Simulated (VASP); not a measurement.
# YC2 (I4/mmm) in VASP: notebook

YC2 is run at these levels: r2SCAN; tasks: single point.

Everything below comes from runs of VASP 6.6.1. Logs are shortened: lines on timing, memory, paths and dates and some standing lists are left out, and cuts for length are marked.

**1. The cell of the first run**

Symmetry: I4/mmm, No. 139, tetragonal system. Conventional cell: a = 3.495 Å, b = 3.495 Å, c = 6.019 Å, α = 90.00°, β = 90.00°, γ = 90.00°. Y (site symmetry 4/mmm) has 10 C at 2.37 to 2.55 Å within 3.1 Å. Within 1.7 Å of C (site symmetry 4mm) lie 1 C at 1.29 Å.

**2. Single point, r2SCAN (12.25 Å³/atom)**

The input, POSCAR:

```
YC2
1.0
   -1.7475419154      1.7475419154      3.0096122602
    1.7475419154     -1.7475419154      3.0096122602
    1.7475419154      1.7475419154     -3.0096122602
Y C
1 2
Direct
    0.0000000000      0.0000000000      0.0000000000
    0.3932412500      0.3932412500      0.0000000000
    0.6067587500      0.6067587500      0.0000000000
```

The input, INCAR.step1:

```
SYSTEM = YC2
PREC = Accurate
ENCUT = 520
ISMEAR = 0
SIGMA = 0.1
LREAL = .False.
LASPH = .True.
NELM = 60
NBANDS = 16
GGA = PE
ALGO = Normal
EDIFF = 1E-4
LWAVE = .True.
LCHARG = .False.
```

The input, INCAR.step2:

```
SYSTEM = YC2
PREC = Accurate
ENCUT = 520
EDIFF = 1E-6
ISMEAR = 0
SIGMA = 0.1
LREAL = .False.
LASPH = .True.
NELM = 60
ALGO = Normal
ISIF = 2
LWAVE = .False.
LCHARG = .False.
METAGGA = R2SCAN
LMIXTAU = .True.
NBANDS = 16
ISTART = 1
```

The input, KPOINTS:

```
regular mesh
0
Gamma
  16 16 16
  0 0 0
```

Potentials or basis: VASP PAW PBE potentials, release 64 (Y_sv, C).

Run with:

```
$ cat potpaw_PBE.64/Y_sv/POTCAR potpaw_PBE.64/C/POTCAR > POTCAR
$ cp INCAR.step1 INCAR
$ mpirun -np 1 vasp_std > vasp.out
$ cp INCAR.step2 INCAR
$ mpirun -np 1 vasp_std > vasp.out
```

OUTCAR:

```text
SYSTEM = YC2
   PREC = Accurate
   ENCUT = 520
   EDIFF = 1E-6
   ISMEAR = 0
   LREAL = .False.
   LASPH = .True.
   NELM = 60
   ISIF = 2
   METAGGA = R2SCAN
   ISTART = 1

 ion  position               nearest neighbor table
   1  0.000  0.000  0.000-   2 2.37   3 2.37   3 2.55   2 2.55   3 2.55   3 2.55   3 2.55   2 2.55
                             2 2.55   2 2.55
   2  0.393  0.393  0.000-   3 1.29   1 2.37   1 2.55   1 2.55   1 2.55   1 2.55
   3  0.607  0.607  0.000-   2 1.29   1 2.37   1 2.55   1 2.55   1 2.55   1 2.55

  LATTYP: Found a body centered tetragonal cell.
 ALAT       =     3.4950838308
 C/A-ratio  =     1.7221974670

  Lattice vectors:

 A1 = (  -1.7475419154,   1.7475419154,   3.0096122602)
 A2 = (   1.7475419154,  -1.7475419154,   3.0096122602)
 A3 = (   1.7475419154,   1.7475419154,  -3.0096122602)

Analysis of symmetry for initial positions (statically):
=====================================================================
 Subroutine PRICEL returns:
 Original cell was already a primitive cell.

 Routine SETGRP: Setting up the symmetry group for a
 body centered tetragonal supercell.

 Subroutine GETGRP returns: Found 16 space group operations
 (whereof 16 operations were pure point group operations)
 out of a pool of 16 trial point group operations.

The static configuration has the point symmetry D_4h.

Analysis of symmetry for dynamics (positions and initial velocities):
=====================================================================
 Subroutine PRICEL returns:
 Original cell was already a primitive cell.

 Routine SETGRP: Setting up the symmetry group for a
 body centered tetragonal supercell.

 Subroutine GETGRP returns: Found 16 space group operations
 (whereof 16 operations were pure point group operations)
 out of a pool of 16 trial point group operations.

The dynamic configuration has the point symmetry D_4h.

 Subroutine INISYM returns: Found 16 space group operations
 (whereof 16 operations are pure point group operations),
 and found     1 'primitive' translations

----------------------------------------------------------------------------------------

                                     Primitive cell

  volume of cell :      36.7643

  direct lattice vectors                    reciprocal lattice vectors
    -1.747541915  1.747541915  3.009612260     0.000000000  0.286116170  0.166134358
     1.747541915 -1.747541915  3.009612260     0.286116170  0.000000000  0.166134358
     1.747541915  1.747541915 -3.009612260     0.286116170  0.286116170  0.000000000

  length of vectors
     3.894299866  3.894299866  3.894299866     0.330852063  0.330852063  0.404629368

  position of ions in fractional coordinates (direct lattice)
     0.000000000  0.000000000  0.000000000
     0.393241250  0.393241250  0.000000000
     0.606758750  0.606758750  0.000000000

  ion indices of the primitive-cell ions
   primitive index   ion index
                 1           1
                 2           2
                 3           3

----------------------------------------------------------------------------------------

 KPOINTS: regular mesh

Automatic generation of k-mesh.
 Grid dimensions read from file:
 generate k-points for:   16   16   16

 Generating k-lattice:

  Cartesian coordinates                     Fractional coordinates (reciprocal lattice)
     0.000000000  0.017882261  0.010383397     0.062500000 -0.000000000  0.000000000
     0.017882261  0.000000000  0.010383397    -0.000000000  0.062500000  0.000000000
     0.017882261  0.017882261  0.000000000     0.000000000  0.000000000  0.062500000

  Length of vectors
     0.020678254  0.020678254  0.025289336

  Shift w.r.t. Gamma in fractional coordinates (k-lattice)
     0.000000000  0.000000000  0.000000000

 Subroutine IBZKPT returns following result:
 ===========================================

 Found    349 irreducible k-points:

 Following reciprocal coordinates:
            Coordinates               Weight
  0.000000  0.000000  0.000000      1.000000
  0.062500  0.000000  0.000000      8.000000
  0.125000  0.000000  0.000000      8.000000
  0.187500 -0.000000  0.000000      8.000000
  0.250000  0.000000  0.000000      8.000000
  0.312500  0.000000  0.000000      8.000000
[... 16 lines left out ...]
 -0.125000  0.062500  0.000000     16.000000
 -0.062500  0.062500  0.000000      4.000000
 [... further k-points ...]
   k-points           NKPTS =    349   k-points in BZ     NKDIM =    349   number of bands    NBANDS=     16
   number of dos      NEDOS =    301   number of ions     NIONS =      3
   total plane-waves  NPLWV =  27000
   dimension x,y,z NGX =    30 NGY =   30 NGZ =   30
   dimension x,y,z NGXF=    60 NGYF=   60 NGZF=   60
   ions per type =               1   2
   NGX,Y,Z   is equivalent  to a cutoff of  12.81, 12.81, 12.81 a.u.
   NGXF,Y,Z  is equivalent  to a cutoff of  25.61, 25.61, 25.61 a.u.
 SYSTEM =  YC2
   PREC   = accura    normal or accurate (medium, high low for compatibility)
   ISTART =      1    job   : 0-new  1-cont  2-samecut
   ICHARG =      0    charge: 1-file 2-atom 10-const
   ISPIN  =      1    spin polarized calculation?
   LNONCOLLINEAR =      F non collinear calculations
   LSORBIT =      F    spin-orbit coupling
   LASPH  =      T    aspherical Exc in radial PAW
   ENCUT  =  520.0 eV  38.22 Ry    6.18 a.u.   7.24  7.24  7.24*2*pi/ulx,y,z
   NELM   =     60;   NELMIN=  2; NELMDL=  0     # of ELM steps
   EDIFF  = 0.1E-05   stopping-criterion for ELM
   LREAL  =      F    real-space projection
   EDIFFG = 0.1E-04   stopping-criterion for IOM
   NSW    =      0    number of steps for IOM
   IBRION =     -1    ionic relax: 0-MD 1-quasi-New 2-CG
   NFREE  =      0    steps in history (QN), initial steepest desc. (CG)
   ISIF   =      2    stress and relaxation
   ISYM   =      2    0-nonsym 1-usesym 2-fastsym
   POTIM  = 0.5000    time-step for ionic-motion
   TEBEG  =    0.0;   TEEND  =   0.0 temperature during run
   PSTRESS=    0.0 pullay stress
   NELECT =      19.0000    total number of electrons
   NUPDOWN=      -1.0000    fix difference up-down
   EMIN   =  10.00;   EMAX   =-10.00  energy-range for DOS
   EFERMI =   0.00;   METHOD = LEGACY
   ISMEAR =     0;   SIGMA  =   0.10  broadening in eV -4-tet -1-fermi 0-gaus
   EFERMI_NEDOS =   21; number of points for ismear=-14 and -15
   IALGO  =     38    algorithm
   IMIX   =      4    mixing-type and parameters
     AMIX     =   0.40;   BMIX     =  1.00
     AMIX_MAG =   1.60;   BMIX_MAG =  1.00
  volume/ion in A,a.u.               =      12.25        82.70
  Fermi-wavevector in a.u.,A,eV,Ry     =   1.313764  2.482655 23.483337  1.725977
  Thomas-Fermi vector in A             =   2.444064
   LORBIT       =      0    0 simple, 1 ext, 2 COOP (PROOUT), +10 PAW based schemes
   METAGGA = R2SCAN    functional components
   LHFCALC =     F    Hartree Fock is set to
   AEXX    =    0.0000 exact exchange contribution
   IVDW    =     0    specifies the selected vdW correction
   LEPSILON=     F    determine dielectric tensor
   LRPA    =     F    only Hartree local field effects (RPA)
 non-spin polarized calculation
 Gauss-broadening in eV      SIGMA  =   0.10
  energy-cutoff  :      520.00
  volume of cell :       36.76
 maximum number of plane-waves:      1023
 NGX is ok and might be reduce to    30
   NGX = 15   NGY = 15   NGZ = 15

 number of electron      19.0000001 magnetization

 Free energy of the ion-electron system (eV)
  ---------------------------------------------------
  ext. energy  EPLUGINS =         0.00000000
  ---------------------------------------------------
  free energy    TOTEN  =       -41.01621123 eV

  energy without entropy =      -41.01311227  energy(sigma->0) =      -41.01466175

 E-fermi :   5.9066     XC(G=0): -12.0192

 val. band max:        5.9005154701   @ k =   0.3125   0.1875   0.1250
 cond. band min:       5.9183987132   @ k =  -0.1250   0.1250   0.1250
 fundamental gap:      0.0178832431
 Fermi energy:         5.9065533154

 k-point     1 :       0.0000    0.0000    0.0000
  band No.  band energies     occupation
      1     -37.7485      2.00000
      2     -17.0586      2.00000
      3     -17.0586      2.00000
      4     -16.8758      2.00000
      5     -11.1066      2.00000
      6      -0.5799      2.00000
[... 8 lines left out ...]
     15      14.5499      0.00000
     16      15.5762      0.00000

 k-point     2 :       0.0625    0.0000    0.0000
  band No.  band energies     occupation
      1     -37.7462      2.00000
      2     -17.0933      2.00000
      3     -17.0571      2.00000
      4     -16.8839      2.00000
      5     -11.0507      2.00000
      6      -0.6941      2.00000
[... 8 lines left out ...]
     15      14.7648      0.00000
     16      15.3427      0.00000

 k-point     3 :       0.1250    0.0000    0.0000
  band No.  band energies     occupation
      1     -37.7396      2.00000
      2     -17.1929      2.00000
      3     -17.0530      2.00000
      4     -16.9031      2.00000
      5     -10.8936      2.00000
      6      -0.9698      2.00000
[... 8 lines left out ...]
     15      14.7335      0.00000
     16      15.0971      0.00000

 k-point     4 :       0.1875   -0.0000    0.0000
  band No.  band energies     occupation
      1     -37.7296      2.00000
      2     -17.3387      2.00000
      3     -17.0468      2.00000
      4     -16.9273      2.00000
      5     -10.6633      2.00000
      6      -1.3162      2.00000
[... 8 lines left out ...]
     15      13.9525      0.00000
     16      14.5138      0.00000
[... 324 lines left out ...]
 k-point    22 :      -0.1875    0.0625    0.0000
  band No.  band energies     occupation
      1     -37.7295      2.00000
      2     -17.3265      2.00000
      3     -17.0668      2.00000
      4     -16.9135      2.00000
      5     -10.6684      2.00000
      6      -1.0038      2.00000
[... 8 lines left out ...]
     15      13.7430      0.00000
     16      15.0733      0.00000

 k-point    23 :      -0.1250    0.0625    0.0000
  band No.  band energies     occupation
      1     -37.7388      2.00000
      2     -17.1898      2.00000
      3     -17.0740      2.00000
      4     -16.8927      2.00000
      5     -10.8773      2.00000
      6      -0.6818      2.00000
[... 8 lines left out ...]
     15      14.4778      0.00000
     16      15.3843      0.00000

 k-point    24 :      -0.0625    0.0625    0.0000
  band No.  band energies     occupation
      1     -37.7447      2.00000
      2     -17.1043      2.00000
      3     -17.0733      2.00000
      4     -16.8810      2.00000
      5     -11.0129      2.00000
      6      -0.5589      2.00000
[... 8 lines left out ...]
     15      14.8831      0.00000
     16      15.0552      0.00000

 [... further k-points ...]

------------------------ aborting loop because EDIFF is reached ----------------------------------------

  FORCE on cell =-STRESS in cart. coord.  units (eV):
  Direction    XX          YY          ZZ          XY          YZ          ZX
  --------------------------------------------------------------------------------------
  -------------------------------------------------------------------------------------
  Total        4.4506644      4.4506644      4.5904741      0.0000000      0.0000000      0.0000000
  in kB      193.9588890    193.9588890    200.0517615      0.0000000      0.0000000      0.0000000
  external PRESSURE =     195.9898465 kB  Pullay stress =       0.0000000 kB

 VOLUME and BASIS-vectors are now :
 -----------------------------------------------------------------------------
  energy-cutoff  :      520.00
  volume of cell :       36.76
      direct lattice vectors                 reciprocal lattice vectors
    -1.747541915  1.747541915  3.009612260     0.000000000  0.286116170  0.166134358
     1.747541915 -1.747541915  3.009612260     0.286116170  0.000000000  0.166134358
     1.747541915  1.747541915 -3.009612260     0.286116170  0.286116170  0.000000000

 POSITION                                       TOTAL-FORCE (eV/Angst)
 -----------------------------------------------------------------------------------
      0.00000      0.00000      0.00000         0.000000      0.000000     -0.000000
      0.00000      0.00000      2.36701        -0.000000     -0.000000     -0.184971
      0.00000      0.00000      3.65222        -0.000000     -0.000000      0.184971
 -----------------------------------------------------------------------------------
    total drift:                               -0.000000     -0.000000      0.000000

  FREE ENERGIE OF THE ION-ELECTRON SYSTEM (eV)
  ---------------------------------------------------
  free  energy   TOTEN  =       -41.0162112277 eV

  energy  without entropy=      -41.0131122716  energy(sigma->0) =      -41.01466175
```

It took 17 min on 1 thread of Intel Xeon 8259CL, shared host; peak memory 0.37 GiB.

What came out:

| Quantity | Value |
| --- | --- |
| Free energy | -41.0162 eV |
| Pressure | 19.6 GPa |
| Largest force | 0.185 eV/Å |
| Band gap on the k mesh | zero (an odd number of electrons rules out a gap without spin polarisation) |

Forces on the atoms (eV/Å):
```
Y    0.000  0.000  0.000
C    0.000  0.000 -0.185
C    0.000  0.000  0.185
```

Stress tensor (GPa, compression positive):
```
19.40  0.00  0.00
 0.00 19.40  0.00
 0.00  0.00 20.01
```

Caveat: the cell stands under pressure; the PAW data sets were made with another functional, which shifts forces and pressure a little; an odd number of electrons without spin polarisation forces a metal; a magnetic or distorted state may lie lower.

[end of part 1 of 2]

The gap in the log of VASP goes by the Fermi energy; the results here count the filled bands.